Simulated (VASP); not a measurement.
# GaNi (Pm-3m) in VASP: notebook, part 2 of 3

VASP 6.6.1. The steps go on from the part before.

## 3. Single point, PBE

This run uses another cell than the first one, of 13.67 Å³/atom, 1.100 times its volume.

Contents of INCAR:

```
ALGO     = Fast           # electronic algorithm
EDIFF    = 1E-6           # SCF threshold, eV
ENCUT    = 520            # plane-wave cutoff, eV
GGA      = PE             # functional
ISIF     = 2              # what is computed and relaxed
ISMEAR   = 0              # smearing method
LASPH    = True           # aspherical terms in the spheres
LCHARG   = False          # write CHGCAR
LREAL    = False          # projectors in reciprocal space
LWAVE    = False          # write WAVECAR
NBANDS   = 18             # bands
NELM     = 80             # most SCF steps
PREC     = Accurate       # precision mode
SIGMA    = 0.1            # smearing width, eV
```

Contents of KPOINTS:

```
k-points
0
Gamma
  14 14 14
```

Contents of POSCAR:

```
GaNi
1.0
    3.0122925345      0.0000000000      0.0000000000
    0.0000000000      3.0122925345      0.0000000000
    0.0000000000      0.0000000000      3.0122925345
Ga Ni
1 1
Direct
    0.0000000000      0.0000000000      0.0000000000
    0.5000000000      0.5000000000      0.5000000000
```

Potentials or basis: VASP PAW PBE potentials, release 64 (Ga_d, Ni).

Started as:

```console
$ cat potpaw_PBE.64/Ga_d/POTCAR potpaw_PBE.64/Ni/POTCAR > POTCAR
$ mpirun -np 1 vasp_std > vasp.out
```

OUTCAR:

```text
EDIFF = 1E-6
   ENCUT = 520
   GGA = PE
   ISIF = 2
   ISMEAR = 0
   LASPH = True
   LREAL = False
   NELM = 80
   PREC = Accurate

 ion  position               nearest neighbor table
   1  0.000  0.000  0.000-   2 2.61   2 2.61   2 2.61   2 2.61   2 2.61   2 2.61   2 2.61   2 2.61

   2  0.500  0.500  0.500-   1 2.61   1 2.61   1 2.61   1 2.61   1 2.61   1 2.61   1 2.61   1 2.61

  LATTYP: Found a simple cubic cell.
 ALAT       =     3.0122925345

  Lattice vectors:

 A1 = (   3.0122925345,   0.0000000000,   0.0000000000)
 A2 = (   0.0000000000,   3.0122925345,   0.0000000000)
 A3 = (   0.0000000000,   0.0000000000,   3.0122925345)

Analysis of symmetry for initial positions (statically):
=====================================================================
 Subroutine PRICEL returns:
 Original cell was already a primitive cell.

 Routine SETGRP: Setting up the symmetry group for a
 simple cubic supercell.

 Subroutine GETGRP returns: Found 48 space group operations
 (whereof 48 operations were pure point group operations)
 out of a pool of 48 trial point group operations.

The static configuration has the point symmetry O_h .

Analysis of symmetry for dynamics (positions and initial velocities):
=====================================================================
 Subroutine PRICEL returns:
 Original cell was already a primitive cell.

 Routine SETGRP: Setting up the symmetry group for a
 simple cubic supercell.

 Subroutine GETGRP returns: Found 48 space group operations
 (whereof 48 operations were pure point group operations)
 out of a pool of 48 trial point group operations.

The dynamic configuration has the point symmetry O_h .

 Subroutine INISYM returns: Found 48 space group operations
 (whereof 48 operations are pure point group operations),
 and found     1 'primitive' translations

----------------------------------------------------------------------------------------

                                     Primitive cell

  volume of cell :      27.3333

  direct lattice vectors                    reciprocal lattice vectors
     3.012292534  0.000000000  0.000000000     0.331973070  0.000000000  0.000000000
     0.000000000  3.012292534  0.000000000     0.000000000  0.331973070  0.000000000
     0.000000000  0.000000000  3.012292534     0.000000000  0.000000000  0.331973070

  length of vectors
     3.012292534  3.012292534  3.012292534     0.331973070  0.331973070  0.331973070

  position of ions in fractional coordinates (direct lattice)
     0.000000000  0.000000000  0.000000000
     0.500000000  0.500000000  0.500000000

  ion indices of the primitive-cell ions
   primitive index   ion index
                 1           1
                 2           2

----------------------------------------------------------------------------------------

 KPOINTS: k-points

Automatic generation of k-mesh.
 Grid dimensions read from file:
 generate k-points for:   14   14   14

 Generating k-lattice:

  Cartesian coordinates                     Fractional coordinates (reciprocal lattice)
     0.023712362  0.000000000  0.000000000     0.071428571  0.000000000  0.000000000
     0.000000000  0.023712362  0.000000000     0.000000000  0.071428571  0.000000000
     0.000000000  0.000000000  0.023712362     0.000000000  0.000000000  0.071428571

  Length of vectors
     0.023712362  0.023712362  0.023712362

  Shift w.r.t. Gamma in fractional coordinates (k-lattice)
     0.000000000  0.000000000  0.000000000

 Subroutine IBZKPT returns following result:
 ===========================================

 Found    120 irreducible k-points:

 Following reciprocal coordinates:
            Coordinates               Weight
  0.000000  0.000000  0.000000      1.000000
  0.071429  0.000000  0.000000      6.000000
  0.142857  0.000000  0.000000      6.000000
  0.214286  0.000000  0.000000      6.000000
  0.285714  0.000000  0.000000      6.000000
  0.357143  0.000000  0.000000      6.000000
[... 16 lines left out ...]
  0.285714  0.214286  0.000000     24.000000
  0.357143  0.214286  0.000000     24.000000
 [... further k-points ...]
   k-points           NKPTS =    120   k-points in BZ     NKDIM =    120   number of bands    NBANDS=     18
   number of dos      NEDOS =    301   number of ions     NIONS =      2
   total plane-waves  NPLWV =  13824
   dimension x,y,z NGX =    24 NGY =   24 NGZ =   24
   dimension x,y,z NGXF=    48 NGYF=   48 NGZF=   48
   ions per type =               1   1
   NGX,Y,Z   is equivalent  to a cutoff of  13.25, 13.25, 13.25 a.u.
   NGXF,Y,Z  is equivalent  to a cutoff of  26.49, 26.49, 26.49 a.u.
 SYSTEM =  unknown system
   PREC   = accura    normal or accurate (medium, high low for compatibility)
   ISTART =      0    job   : 0-new  1-cont  2-samecut
   ICHARG =      2    charge: 1-file 2-atom 10-const
   ISPIN  =      1    spin polarized calculation?
   LNONCOLLINEAR =      F non collinear calculations
   LSORBIT =      F    spin-orbit coupling
   LASPH  =      T    aspherical Exc in radial PAW
   ENCUT  =  520.0 eV  38.22 Ry    6.18 a.u.   5.60  5.60  5.60*2*pi/ulx,y,z
   NELM   =     80;   NELMIN=  2; NELMDL= -5     # of ELM steps
   EDIFF  = 0.1E-05   stopping-criterion for ELM
   LREAL  =      F    real-space projection
[... 7 lines left out ...]
   TEBEG  =    0.0;   TEEND  =   0.0 temperature during run
   PSTRESS=    0.0 pullay stress
   NELECT =      23.0000    total number of electrons
   NUPDOWN=      -1.0000    fix difference up-down
   EMIN   =  10.00;   EMAX   =-10.00  energy-range for DOS
   EFERMI =   0.00;   METHOD = LEGACY
   ISMEAR =     0;   SIGMA  =   0.10  broadening in eV -4-tet -1-fermi 0-gaus
   EFERMI_NEDOS =   21; number of points for ismear=-14 and -15
   IALGO  =     68    algorithm
   IMIX   =      4    mixing-type and parameters
     AMIX     =   0.40;   BMIX     =  1.00
     AMIX_MAG =   1.60;   BMIX_MAG =  1.00
  volume/ion in A,a.u.               =      13.67        92.23
  Fermi-wavevector in a.u.,A,eV,Ry     =   1.545564  2.920692 32.501158  2.388768
  Thomas-Fermi vector in A             =   2.650925
   LORBIT       =      0    0 simple, 1 ext, 2 COOP (PROOUT), +10 PAW based schemes
   GGA     = PE    functional components
   LHFCALC =     F    Hartree Fock is set to
   AEXX    =    0.0000 exact exchange contribution
   IVDW    =     0    specifies the selected vdW correction
   LEPSILON=     F    determine dielectric tensor
   LRPA    =     F    only Hartree local field effects (RPA)
 non-spin polarized calculation
 RMM-DIIS sequential band-by-band and
 Gauss-broadening in eV      SIGMA  =   0.10
  energy-cutoff  :      520.00
  volume of cell :       27.33
 maximum number of plane-waves:       756
 NGX is ok and might be reduce to    24
   NGX = 11   NGY = 11   NGZ = 11

 number of electron      23.0000006 magnetization

 Free energy of the ion-electron system (eV)
  ---------------------------------------------------
  ext. energy  EPLUGINS =         0.00000000
  ---------------------------------------------------
  free energy    TOTEN  =        -9.01024218 eV

  energy without entropy =       -9.00456151  energy(sigma->0) =       -9.00740185

 E-fermi :   7.8521     XC(G=0): -12.3581

 val. band max:        7.8514209649   @ k =   0.2857   0.0000   0.0000
 cond. band min:       7.8745228667   @ k =   0.5000   0.3571   0.3571
 fundamental gap:      0.0231019018
 Fermi energy:         7.8520747548

 k-point     1 :       0.0000    0.0000    0.0000
  band No.  band energies     occupation
      1      -7.2214      2.00000
      2      -7.2214      2.00000
      3      -6.9871      2.00000
      4      -6.9871      2.00000
      5      -6.9871      2.00000
      6      -3.2713      2.00000
[... 10 lines left out ...]
     17      17.7356      0.00000
     18      29.6606      0.00000

 k-point     2 :       0.0714    0.0000    0.0000
  band No.  band energies     occupation
      1      -7.2199      2.00000
      2      -7.2119      2.00000
      3      -6.9906      2.00000
      4      -6.9906      2.00000
      5      -6.9864      2.00000
      6      -3.1848      2.00000
[... 10 lines left out ...]
     17      18.6448      0.00000
     18      28.6617      0.00000
[... 442 lines left out ...]
 k-point    24 :       0.3571    0.2143    0.0000
  band No.  band energies     occupation
      1      -7.1552      2.00000
      2      -7.0998      2.00000
      3      -7.0449      2.00000
      4      -7.0225      2.00000
      5      -7.0090      2.00000
      6      -0.4349      2.00000
[... 10 lines left out ...]
     17      21.8172      0.00000
     18      23.0495      0.00000

 [... further k-points ...]

------------------------ aborting loop because EDIFF is reached ----------------------------------------

  FORCE on cell =-STRESS in cart. coord.  units (eV):
  Direction    XX          YY          ZZ          XY          YZ          ZX
  --------------------------------------------------------------------------------------
  -------------------------------------------------------------------------------------
  Total       -1.8513788     -1.8513788     -1.8513788     -0.0000000      0.0000000     -0.0000000
  in kB     -108.5211590   -108.5211590   -108.5211590     -0.0000000      0.0000000     -0.0000000
  external PRESSURE =    -108.5211590 kB  Pullay stress =       0.0000000 kB

 VOLUME and BASIS-vectors are now :
 -----------------------------------------------------------------------------
  energy-cutoff  :      520.00
  volume of cell :       27.33
      direct lattice vectors                 reciprocal lattice vectors
     3.012292534  0.000000000  0.000000000     0.331973070  0.000000000  0.000000000
     0.000000000  3.012292534  0.000000000     0.000000000  0.331973070  0.000000000
     0.000000000  0.000000000  3.012292534     0.000000000  0.000000000  0.331973070

 POSITION                                       TOTAL-FORCE (eV/Angst)
 -----------------------------------------------------------------------------------
      0.00000      0.00000      0.00000         0.000000      0.000000      0.000000
      1.50615      1.50615      1.50615         0.000000      0.000000      0.000000
 -----------------------------------------------------------------------------------
    total drift:                                0.000000      0.000000     -0.000000

  FREE ENERGIE OF THE ION-ELECTRON SYSTEM (eV)
  ---------------------------------------------------
  free  energy   TOTEN  =        -9.0102421828 eV

  energy  without entropy=       -9.0045615104  energy(sigma->0) =       -9.00740185
```

Wall time 18 s (1 thread of Intel Xeon 6975P-C (Granite Rapids), shared host); peak memory 0.18 GiB.

Results:

| Property | Result |
| --- | --- |
| Free energy | -9.0102 eV |
| Pressure | -10.9 GPa |
| Band gap on the k mesh | none (metal or under the smearing width) |

## 4. Relaxation of cell and atoms, PBE (cell and atoms relaxed tightly for response)

Contents of INCAR:

```
ALGO     = Fast           # electronic algorithm
EDIFF    = 1E-6           # SCF threshold, eV
EDIFFG   = -0.001         # ionic threshold
ENCUT    = 600            # plane-wave cutoff, eV
GGA      = PE             # functional
IBRION   = 2              # ionic algorithm
ISIF     = 3              # what is computed and relaxed
ISMEAR   = -1             # smearing method
LASPH    = True           # aspherical terms in the spheres
LCHARG   = False          # write CHGCAR
LREAL    = False          # projectors in reciprocal space
LWAVE    = False          # write WAVECAR
NELM     = 100            # most SCF steps
NSW      = 80             # ionic steps
PREC     = Accurate       # precision mode
SIGMA    = 0.15           # smearing width, eV
```

KPOINTS is that of step 3.

Contents of POSCAR:

```
GaNi
1.0
    2.9180960547      0.0000000000      0.0000000000
    0.0000000000      2.9180960547      0.0000000000
    0.0000000000      0.0000000000      2.9180960547
Ga Ni
1 1
Direct
    0.0000000000      0.0000000000      0.0000000000
    0.5000000000      0.5000000000      0.5000000000
```

Started as:

```console
$ cat potpaw_PBE.64/Ga_d/POTCAR potpaw_PBE.64/Ni/POTCAR > POTCAR
$ mpirun -np 1 vasp_std > vasp.out
```

It took 1.9 min on 1 thread of Intel Xeon Platinum 8488C (Sapphire Rapids), shared host; peak memory 0.19 GiB.

It converged, with:

- Free energy: -9.1356 eV
- Relaxed volume: 12.46 Å³/atom
- Relaxed cell: a = 2.921 Å, b = 2.921 Å, c = 2.921 Å, α = 90.00°, β = 90.00°, γ = 90.00°
- Space group after relaxing (to 0.05 Å): Pm-3m (No. 221)
- Energy gained by relaxing: 0.1 meV/atom
- Ionic steps: 12
- Pressure after relaxing: 0.0 GPa
- Band gap on the k mesh: none (metal or under the smearing width)

Step by step:
| step | energy change (eV) | largest force (eV/Å) | pressure (GPa) | volume (Å³) |
| --- | --- | --- | --- | --- |
| 1 | 0.0000 | 0.0000 | 0.61 | 24.85 |
| 2 | 0.0000 | 0.0000 | -0.53 | 25.02 |
| 3 | -0.0001 | 0.0000 | -0.08 | 24.92 |
| 4 | -0.0001 | 0.0000 | 0.14 | 24.91 |
| 5 | -0.0001 | 0.0000 | 0.02 | 24.92 |
| 6 | -0.0001 | 0.0000 | -0.39 | 24.92 |
| 7 | 0.0001 | 0.0000 | 0.52 | 24.82 |
| 8 | -0.0001 | 0.0000 | 0.23 | 24.88 |
| 9 | -0.0001 | 0.0000 | 0.11 | 24.89 |
| 10 | -0.0001 | 0.0000 | 0.07 | 24.91 |
| 11 | -0.0001 | 0.0000 | 0.06 | 24.91 |
| 12 | -0.0001 | 0.0000 | 0.00 | 24.92 |

Final structure:
```
Ga Ni
1.0
     2.92076    0.00000    0.00000
     0.00000    2.92076    0.00000
     0.00000    0.00000    2.92076
Ga Ni
1 1
Direct
  0.00000 0.00000 0.00000
  0.50000 0.50000 0.50000
```

Levels at points of the mesh, in eV from the Fermi level:
| k point | band 10 | band 11 | band 12 | band 13 | band 14 | band 15 |
| --- | --- | --- | --- | --- | --- | --- |
| (0.00, 0.00, 0.00) | -1.39 | -1.39 | 4.82 | 4.82 | 4.82 | 10.34 |
| (0.50, 0.00, 0.00) | -2.18 | -1.39 | -0.65 | 9.88 | 9.88 | 11.40 |
| (0.50, 0.50, 0.00) | -1.78 | -1.78 | -0.96 | 1.29 | 2.19 | 11.07 |
| (0.50, 0.50, 0.50) | -0.93 | 0.30 | 3.42 | 3.42 | 3.42 | 3.93 |

Spin polarisation is off, so any magnetic state and its effect on volume and gap are missing.

## 5. Single point, PBE, collinear spin, typed start

This run uses another cell than the first one, of 12.02 Å³/atom, 0.967 times its volume.

Contents of INCAR:

```
  ALGO = Normal
  EDIFF = 1E-6
  ENCUT = 520
  GGA = PE
  ISIF = 2
  ISMEAR = 0
  ISPIN = 2
  LASPH = True
  LCHARG = True
  LELF = True
  LMAXMIX = 4
  LORBIT = 11
  LREAL = False
  LVHAR = True
  LWAVE = False
  MAGMOM = 0 2
  NBANDS = 22
  NELM = 150
  PREC = Accurate
  SIGMA = 0.1
```

Contents of KPOINTS:

```
k-points
0
Gamma
  6 6 6
```

Contents of POSCAR:

```
GaNi
1.0
    2.8860000000      0.0000000000      0.0000000000
    0.0000000000      2.8860000000      0.0000000000
    0.0000000000      0.0000000000      2.8860000000
Ga Ni
1 1
Direct
    0.0000000000      0.0000000000      0.0000000000
    0.5000000000      0.5000000000      0.5000000000
```

Started as:

```console
$ cat potpaw_PBE.64/Ga_d/POTCAR potpaw_PBE.64/Ni/POTCAR > POTCAR
$ mpirun -np 1 vasp_std > vasp.out
```

Run time: 14 s. Hardware: 1 thread of Intel Xeon Platinum 8488C (Sapphire Rapids), shared host; peak memory 0.15 GiB.

It converged, with:

| Item | Value |
| --- | --- |
| Free energy | -9.0647 eV |
| Pressure | 6.2 GPa |
| Band gap on the k mesh | none (metal or under the smearing width) |
| Net moment | 0.00 μB per cell |
| Valence electrons inside the program's atomic spheres | Ga 11.75; Ni 9.41 |

Levels at points of the mesh, in eV from the Fermi level:
Spin up:
| k point | band 8 | band 9 | band 10 | band 11 | band 12 | band 13 | band 14 | band 15 |
| --- | --- | --- | --- | --- | --- | --- | --- | --- |
| (0.00, 0.00, 0.00) | -2.87 | -1.39 | -1.39 | -1.39 | 5.01 | 5.01 | 5.01 | 10.63 |
| (0.50, 0.00, 0.00) | -2.68 | -2.22 | -2.22 | -1.38 | -0.61 | 10.28 | 10.28 | 11.66 |
| (0.50, 0.50, 0.00) | -3.24 | -2.82 | -1.79 | -1.79 | -0.93 | 1.50 | 2.38 | 11.51 |
| (0.50, 0.50, 0.50) | -4.22 | -0.90 | -0.90 | 0.61 | 3.55 | 3.55 | 3.55 | 4.13 |
Spin down:
```
           k point  band 8  band 9  band 10  band 11  band 12  band 13  band 14  band 15
(0.00, 0.00, 0.00)   -2.87   -1.39    -1.39    -1.39     5.01     5.01     5.01    10.63
(0.50, 0.00, 0.00)   -2.68   -2.22    -2.22    -1.38    -0.60    10.28    10.28    11.66
(0.50, 0.50, 0.00)   -3.24   -2.82    -1.79    -1.79    -0.93     1.50     2.39    11.51
(0.50, 0.50, 0.50)   -4.22   -0.90    -0.90     0.61     3.55     3.55     3.55     4.13
```

Caveat: the k mesh is coarse (spacing up to 0.36 Å⁻¹), so the values aren't converged; the starting moments collapsed, and a magnetic state may lie lower.

(Continued in part 3 of 3.)
